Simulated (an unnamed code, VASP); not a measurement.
## Cross-check of GaAs between VASP and the unnamed code

Aim: how closely do two programs agree when they are given the same cell, functional and k mesh? The cell is taken from a series of runs on this material, whose earlier steps may have relaxed, scaled, displaced or heated it; both programs get it as it stands.

Calculated with the unnamed code; plane waves, with VASP 6.6.1 beside it; LDA.

## (1) The starting structure

The structure is cubic, space group F-43m (No. 216). Conventional cell: a = 5.603 Å, b = 5.603 Å, c = 5.603 Å, α = 90.00°, β = 90.00°, γ = 90.00°. Ga has 4 As at 2.43 Å nearest. Nearest to As lie 4 Ga at 2.43 Å. Farther neighbours are not listed.

Coordinates:

```cif
data_structure
_symmetry_space_group_name_H-M 'F-43m'
_symmetry_Int_Tables_number 216
_cell_length_a 5.6031
_cell_length_b 5.6031
_cell_length_c 5.6031
_cell_angle_alpha 90.000
_cell_angle_beta 90.000
_cell_angle_gamma 90.000
_cell_volume 175.91
loop_
_atom_site_label
_atom_site_type_symbol
_atom_site_symmetry_multiplicity
_atom_site_Wyckoff_symbol
_atom_site_fract_x
_atom_site_fract_y
_atom_site_fract_z
_atom_site_occupancy
Ga1 Ga 4 a 0.00000 0.00000 0.00000 1
As1 As 4 c 0.25000 0.25000 0.25000 1
```

## (2) the unnamed code: zone-centre phonons, LDA

The unnamed code runs on its PAW soft_1 files.

Second derivatives magnify differences that forces hide, and they need a tight electronic threshold.

Contents of input.yaml:

```yaml
crystal:
  lattice:
    - [0.0, 2.8015629863, 2.8015629863]
    - [2.8015629863, 0.0, 2.8015629863]
    - [2.8015629863, 2.8015629863, 0.0]
  atoms:
    - { symbol: Ga, position: [0.0, 0.0, 0.0] }
    - { symbol: As, position: [0.75, 0.75, 0.75] }
total_charge: 0.065966
kpoints:
  mp_grid: { grid: [30, 30, 30] }
hamiltonian:
  xc: lda
  pseudopotentials: { kind: paw, paw: { folder: soft_1 }, xc_functional: pbe }
scf:
  occupations: { method: fermi_dirac, width: 0.03 }
output:
  eigenvalues: true
phonons:
  method: dfpt
```

On the command line:

```sh
$ dft run input.yaml --threads 8 --pin off --max-ram 16384MiB --backend cpu --events-out ev --progress --plain --runs-dir out
```

Numbers of over 12 decimals in the logs are rounded to 6 here.

Output:

```text
zone centre: on kpoints.mp_grid the ground state, and the responses unless they are solved on pairs of k-points, stand on 1992 of the mesh's 27000 k-points, reduced under 8 symmetry operations, with k and −k counted as one. Each operation leaves every solved displacement unchanged or reverses it
Engine: dft, aarch64-unknown-linux-gnu
Pseudopotentials: kind: paw
Pseudopotential: Ga, paw, valence charge 13, recommended cutoff 420 eV (normal), soft_1/Ga.paw
Pseudopotential: As, paw, valence charge 15, recommended cutoff 420 eV (normal), soft_1/As.paw
Functional definition: SPW92
  exchange = slater_x
  correlation = pw_c
Crystal: 2 atoms, lattice volume = 43.978 Å³
Basis set: ecut = 420 eV, 869 PW (Γ), exchange–correlation on 54×54×54 points (8 copies of the dense FFT grid, shifted against one another)
Bands: 18, of which v1, the nominal top of the filled ones, is band 14 counted from 1 (13 counted from 0)
Symmetry: 24 space group operations
k-points: 1992 of 27000 (irreducible under 8 space group operations, time reversal used)
Non-local potential: Ga, projectors of the file, l = 0: 2, l = 1: 2, l = 2: 3, l = 3: 1
Non-local potential: As, projectors of the file, l = 0: 2, l = 1: 2, l = 2: 3, l = 3: 1
PAW form: soft (Blöchl's): semilocal exchange-correlation on the pseudo side does not see the compensation charge
PAW frozen core: Ga, regenerated for the run's functional, and the local potential with it (the file was generated under x = pbe(κ = 0.804, μ = 0.219515), c = pbe(β = 0.066725))
PAW frozen core: As, regenerated for the run's functional, and the local potential with it (the file was generated under x = pbe(κ = 0.804, μ = 0.219515), c = pbe(β = 0.066725))
PAW one-centre angular grid: Ga, 590 points (default); XC on 64 Gauss nodes
PAW one-centre angular grid: As, 590 points (default); XC on 64 Gauss nodes
Initial density: superposition of atomic densities (chi_scale 0.1, normalization cell, long waves kept (reshape's long-wave potential 0.00 eV rms))
Initial wavefunctions: pseudopotential atomic-orbital guess
Functional: x = slater, c = lda
SCF iter   1: F=—  HF=-8482.018560 eV  |F-HF|=—  |Δ(HF+E_count)|=         —  Δρ=4.62e-2  dr2=5.81e-1  ethr=3.10e-3  ⟨swp⟩=5.9  Hψ=177300  notcnv=0
preconditioner: auto → Kerker (q_TF=auto, 2.530 Å⁻¹)  [metal: Δε(μ)=0.007 eV  Ē_g=16.111 eV  σ=0.030 eV  W_gap=0.06  n_scr=14 (ndim 8)  ℏωp=23.7 eV  f_vac=0.000  D(μ)=0.31/eV (n_scr^D=0)]
SCF iter   2: F=—  HF=-8481.915881 eV  |F-HF|=—  |Δ(HF+E_count)|=   1.03e-1  Δρ=2.61e-2  dr2=2.50e-1  ethr=2.08e-3  ⟨swp⟩=2.0  Hψ=59730  notcnv=0
SCF iter   3: F=—  HF=-8481.832427 eV  |F-HF|=—  |Δ(HF+E_count)|=   8.35e-2  Δρ=5.95e-3  dr2=2.78e-2  ethr=8.96e-4  ⟨swp⟩=2.7  Hψ=60729  notcnv=0
SCF iter   4: F=—  HF=-8481.818732 eV  |F-HF|=—  |Δ(HF+E_count)|=   1.37e-2  Δρ=4.37e-3  dr2=9.87e-3  ethr=9.94e-5  ⟨swp⟩=2.2  Hψ=62659  notcnv=0
SCF iter   5: F=—  HF=-8481.818311 eV  |F-HF|=—  |Δ(HF+E_count)|=   4.21e-4  Δρ=1.16e-3  dr2=7.32e-4  ethr=3.53e-5  ⟨swp⟩=3.0  Hψ=61716  notcnv=0
SCF iter   6: F=—  HF=-8481.818294 eV  |F-HF|=—  |Δ(HF+E_count)|=   1.65e-5  Δρ=3.04e-4  dr2=5.50e-5  ethr=2.62e-6  ⟨swp⟩=2.2  Hψ=63343  notcnv=0
SCF iter   7: F=—  HF=-8481.818240 eV  |F-HF|=—  |Δ(HF+E_count)|=   5.47e-5  Δρ=1.65e-4  dr2=5.22e-6  ethr=1.97e-7  ⟨swp⟩=2.0  Hψ=63678  notcnv=0
SCF iter   8: F=—  HF=-8481.818245 eV  |F-HF|=—  |Δ(HF+E_count)|=   5.54e-6  Δρ=2.99e-5  dr2=2.80e-7  ethr=1.87e-8  ⟨swp⟩=2.4  Hψ=62046  notcnv=0
SCF iter   9: F=—  HF=-8481.818246 eV  |F-HF|=—  |Δ(HF+E_count)|=   3.42e-7  Δρ=6.04e-6  dr2=1.52e-8  ethr=1.00e-9  ⟨swp⟩=2.0  Hψ=53844  notcnv=0
SCF iter  10: F=—  HF=-8481.818246 eV  |F-HF|=—  |Δ(HF+E_count)|=   1.67e-8  Δρ=1.73e-6  dr2=2.18e-9  ethr=5.46e-11  ⟨swp⟩=2.6  Hψ=60430  notcnv=0
SCF iter  11: F=—  HF=-8481.818246 eV  |F-HF|=—  |Δ(HF+E_count)|=  3.53e-10  Δρ=7.28e-7  dr2=4.13e-10  ethr=7.81e-12  ⟨swp⟩=2.4  Hψ=61512  notcnv=0
SCF iter  12: F=—  HF=-8481.818246 eV  |F-HF|=—  |Δ(HF+E_count)|=  8.91e-11  Δρ=1.59e-7  dr2=1.26e-11  ethr=1.48e-12  ⟨swp⟩=2.3  Hψ=55301  notcnv=0
SCF iter  13: F=-8481.818246 eV  HF=-8481.818246 eV  |F-HF|=0.00e0  |Δ(HF+E_count)|=    0.00e0  Δρ=4.73e-8  dr2=7.52e-13  ethr=1.00e-12  ⟨swp⟩=5.2  Hψ=156218  notcnv=0
SCF 1 converged in 13 iterations: F = -8481.818246 eV  dr2 = 7.52e-13
  greatest PAW one-centre occupation: 0.999 electrons in one spin orbital (limit 2), on the As atom at site 1 (counted from 0), in its partial waves of l = 2
DFPT response loops at Γ: preconditioner auto → Kerker (q_TF=auto, 2.530 Å⁻¹) (partly filled bands, converged f_vac=0.069); β = 1.00, the filter's whole step (`scf.mixing.beta` (0.50) is not read by the response loops under this deck's `scf.mixing.preconditioner`; to damp them name `kerker` or `kerker_dos`, under which they read `scf.mixing.beta`, and type it under 1.00, their step now; both keys bind the ground state too); Broyden in place of MSR1
SCF converged after 13 iterations
Free energy (F): -8481.818246 eV
Harris-Foulkes:  -8481.818246 eV  (|F-HF|=0.00e0)
Internal energy: -8481.817377 eV  (E = F + TS)
E sigma→0 (E₀):  -8481.817811 eV
Entropy (-TS):   -0.000869 eV (-0.434 meV/atom)
Fermi energy:    7.586343 eV
--- Per-component energies (eV) ---
  E_band       = -323.872172
  E_kinetic    = 210.410335
  E_local      = -3627.103536  (includes V_loc(G=0)·N_el)
  E_nonlocal   = -481.207764
  E_hartree    = 2115.940223
  E_xc         = -133.191874
  E_vxc        = -130.286876  (∫ρ·V_xc dr)
  E_paw        = -3847.381643  (= ΣΔE_a)
  E_vpaw       = -527.564532  (= ΣTr[D̂ρ^β])
  E_aug_tail   = -0.000222  (compensation charges beyond the density's cutoff)
  E_ewald      = -2723.086606
  E_core_change = 3.803710  (= ΣΔE_core)
  E_smearing   = -0.000869  (= −TS)
  E_closure    = 0.000000  (closes the sum)
  E_deformation_potential = 0.942089  (in the stress; not in F)
  Σ components = -8481.818246   (vs F -8481.818246, Δ=0.00e0)
--- Band table (eV; the first three rows and the last of 1992) ---
  k-point 0: bands = [... 10 lower, -5.0187, 7.9528, 7.9528, 7.9528, 8.4549, 11.6826, 11.6826, 11.6826]
  k-point 1: bands = [... 10 lower, -5.0051, 7.5816, 7.9328, 7.9328, 8.7685, 11.6981, 11.7122, 11.7122]
  k-point 2: bands = [... 10 lower, -4.9643, 7.0085, 7.8753, 7.8753, 9.1575, 11.7659, 11.7969, 11.7969]
  k-point 1991: bands = [... 10 lower, -2.3605, 1.1709, 4.3015, 4.4920, 12.4802, 12.5312, 13.5540, 14.0748]
--- Phonons (Γ-DFPT): 2 representative perturbations + reference, on 1992 of 27000 k-points (Σ response iterations 6) ---
  k mesh reduced under 8 symmetry operations, with k and −k counted as one. Each operation leaves every solved displacement unchanged or reverses it
  ASR residual: 5.225e-5 → 0.000e0 eV/Å²; symmetrization residual: 1.024e-6 eV/Å²
  ASR residual per site (eV/Å²): 5.22e-5 7.79e-6
  Γ frequencies (cm⁻¹): 0.00 0.00 0.00 251.34 251.34 251.34
  non-analytic LO–TO correction: not included (Born effective charges unavailable; polar crystals: no LO–TO splitting at Γ)
```

The job ended after 2.5 min (8 threads of Arm Neoverse N1, shared host; peak memory 4.5 GiB).

In the SCF lines HF is the Harris–Foulkes energy and dr2 the Hartree energy of the density residual, in eV; the loop may stop once dr2 is under the threshold and the program's other checks hold. Hψ counts applications of the Hamiltonian.

## (3) VASP: zone-centre phonons, LDA

The same cell, functional (in two slightly different forms), mesh and smearing now go to VASP, with its own data sets.

Lines of VASP's logs that name or quote its potential files are left out.

Contents of INCAR:

```
SYSTEM = GaAs
PREC = Accurate
ENCUT = 500
EDIFF = 1E-08
NELM = 120
ISMEAR = -1
SIGMA = 0.03
LREAL = .FALSE.
ALGO = Normal
GGA = CA
NELECT = 17.934034
NBANDS = 14
LORBIT = 11
LWAVE = .FALSE.
LCHARG = .FALSE.
ISIF = 2
IBRION = 8
LASPH = .TRUE.
GGA_COMPAT = .FALSE.
KPAR = 2
```

Contents of POSCAR:

```
GaAs
1.0
    0.0000000000      2.8015629863      2.8015629863
    2.8015629863      0.0000000000      2.8015629863
    2.8015629863      2.8015629863      0.0000000000
Ga As
1 1
Direct
    0.0000000000      0.0000000000      0.0000000000
    0.7500000000      0.7500000000      0.7500000000
```

Contents of KPOINTS:

```
Automatic mesh
0
Gamma
30 30 30
0 0 0
```

Potentials, in the order of the species: Ga_d and As (LDA family, release 64).

On the command line:

```sh
$ mpirun -np 2 vasp_std
```

Output:

```text
[banner, memory and clock lines left out]
running    2 mpi-ranks, on    1 nodes
 distrk:  each k-point on    1 cores,    2 groups
 distr:  one band on    1 cores,    1 groups

 POSCAR found type information on POSCAR GaAs
 POSCAR found :  2 types and       2 ions
 LDA part: xc-table for (Slater(with rela. corr.)+CA(PZ))
 , standard interpolation
 POSCAR, INCAR and KPOINTS ok, starting setup
 FFT: planning ... GRIDC
 FFT: planning ... GRID_SOFT
 FFT: planning ... GRID
 WAVECAR not read
 entering main loop
       N       E                     dE             d eps       ncg     rms          rms(c)
DAV:   1     0.795689541991E+02    0.79569E+02   -0.83524E+03 21450   0.162E+03
DAV:   2    -0.380110406268E+01   -0.83370E+02   -0.79952E+02 23294   0.319E+02
DAV:   3    -0.999770715070E+01   -0.61966E+01   -0.61569E+01 26876   0.720E+01
DAV:   4    -0.100960911009E+02   -0.98384E-01   -0.98341E-01 23930   0.100E+01
DAV:   5    -0.100976854407E+02   -0.15943E-02   -0.15943E-02 27136   0.113E+00BRMIX: very serious problems
 the old and the new charge density differ
 old charge density:    18.00000 new   17.93404
BRMIX: very serious problems
 the old and the new charge density differ
 old charge density:    18.00000 new   17.93404
    0.301E+00
DAV:   6    -0.993698320184E+01    0.16070E+00   -0.21526E-01 32300   0.956E+00    0.176E+00
DAV:   7    -0.989778758423E+01    0.39196E-01   -0.61671E-02 29560   0.207E+00    0.502E-01
DAV:   8    -0.989495912457E+01    0.28285E-02   -0.84066E-03 25766   0.113E+00    0.105E-01
DAV:   9    -0.989492733120E+01    0.31793E-04   -0.71524E-04 25784   0.335E-01    0.441E-02
DAV:  10    -0.989492938418E+01   -0.20530E-05   -0.34649E-05 31730   0.604E-02    0.222E-02
DAV:  11    -0.989493414467E+01   -0.47605E-05   -0.47484E-06 24698   0.310E-02    0.174E-03
DAV:  12    -0.989493407213E+01    0.72534E-07   -0.24985E-07 24140   0.606E-03    0.147E-03
DAV:  13    -0.989493407029E+01    0.18467E-08   -0.58444E-08 26726   0.208E-03
   1 F= -.98949341E+01 E0= -.98945000E+01  d E =-.868202E-03
 Linear response reoptimize wavefunctions to high precision
DAV:   1    -0.989493407028E+01    0.54570E-11   -0.13979E-09 18254   0.478E-04
DAV:   2    -0.989493407031E+01   -0.28194E-10   -0.19112E-10 12196   0.135E-04
 Linear response DOF=           2
 Linear response progress:
  Degree of freedom:   1/  2
       N       E                     dE             d eps       ncg     rms          rms(c)
RMM:   1    -0.167170953958E+00   -0.16717E+00    0.10401E-01134297   0.905E+00
RMM:   2    -0.165464747729E+00    0.17062E-02   -0.27343E-02198663   0.151E+00    0.502E-02
RMM:   3    -0.165822268325E+00   -0.35752E-03   -0.36068E-03206604   0.442E-01    0.318E-02
RMM:   4    -0.165737301954E+00    0.84966E-04   -0.15653E-03219783   0.189E-01    0.821E-03
RMM:   5    -0.165729045440E+00    0.82565E-05   -0.48449E-05215417   0.429E-02    0.328E-03
RMM:   6    -0.165737586169E+00   -0.85407E-05   -0.94072E-06210564   0.155E-02    0.561E-04
RMM:   7    -0.165736433300E+00    0.11529E-05   -0.18712E-06210309   0.625E-03    0.310E-04
RMM:   8    -0.165735668350E+00    0.76495E-06   -0.14442E-06212517   0.265E-03    0.233E-05
RMM:   9    -0.165735815064E+00   -0.14671E-06   -0.90442E-07214409   0.110E-03    0.175E-05
RMM:  10    -0.165735770094E+00    0.44970E-07   -0.43591E-07214206   0.492E-04    0.370E-06
RMM:  11    -0.165735757005E+00    0.13089E-07   -0.26765E-07215648   0.220E-04    0.176E-06
RMM:  12    -0.165735732240E+00    0.24765E-07   -0.84032E-08211902   0.105E-04    0.727E-07
RMM:  13    -0.165735733041E+00   -0.80039E-09   -0.59554E-08209786   0.528E-05    0.346E-07
 first order change of Fermi-energy  -0.44143E-05
 force on displaced ion       1 direction 1 :  -8.559   0.000   0.000
 Linear response progress:
  Degree of freedom:   2/  2
       N       E                     dE             d eps       ncg     rms          rms(c)
RMM:   1    -0.449327334843E-01   -0.44933E-01    0.60363E-02236620   0.164E+00
RMM:   2    -0.442397068204E-01    0.69303E-03   -0.45675E-03183182   0.448E-01    0.803E-02
RMM:   3    -0.442189324598E-01    0.20774E-04   -0.41161E-04206843   0.143E-01    0.442E-02
RMM:   4    -0.443935240165E-01   -0.17459E-03   -0.68639E-05201235   0.645E-02    0.429E-03
RMM:   5    -0.443938214017E-01   -0.29739E-06   -0.61833E-06212866   0.193E-02    0.244E-03
RMM:   6    -0.443798841836E-01    0.13937E-04   -0.94837E-07200367   0.627E-03    0.747E-04
RMM:   7    -0.443799458238E-01   -0.61640E-07   -0.70674E-08205421   0.222E-03    0.347E-04
RMM:   8    -0.443782686258E-01    0.16772E-05   -0.10339E-08204907   0.862E-04    0.413E-05
RMM:   9    -0.443782834285E-01   -0.14803E-07    0.15639E-09204588   0.294E-04    0.216E-05
RMM:  10    -0.443781515394E-01    0.13189E-06    0.73328E-10203767   0.109E-04    0.701E-06
RMM:  11    -0.443781353143E-01    0.16225E-07    0.31314E-10211647   0.407E-05    0.200E-06
RMM:  12    -0.443781199168E-01    0.15397E-07   -0.17469E-10198183   0.173E-05    0.548E-07
RMM:  13    -0.443781184980E-01    0.14188E-08   -0.17792E-11145930   0.671E-06    0.436E-07
 first order change of Fermi-energy   0.97768E-04
 force on displaced ion       2 direction 1 :  -8.504  -0.000  -0.000
 Linear response finished
```

(Part 1 of 2 ends here.)

[Lines on the potential files, build, host, timing and source positions are cut from VASP's logs without a mark.]

[Logs are printed without paths, hosts, clocks, repeated set-up lines and the standing remarks that a program may print on its own settings, such as how far it seeks lower states.]

[Hosts, paths, dates, database ids (printed as entryN), source tags and the programs' standing remarks are cut or masked in the printed files.]

[VASP runs that did not converge can be left out without a line of their own.]
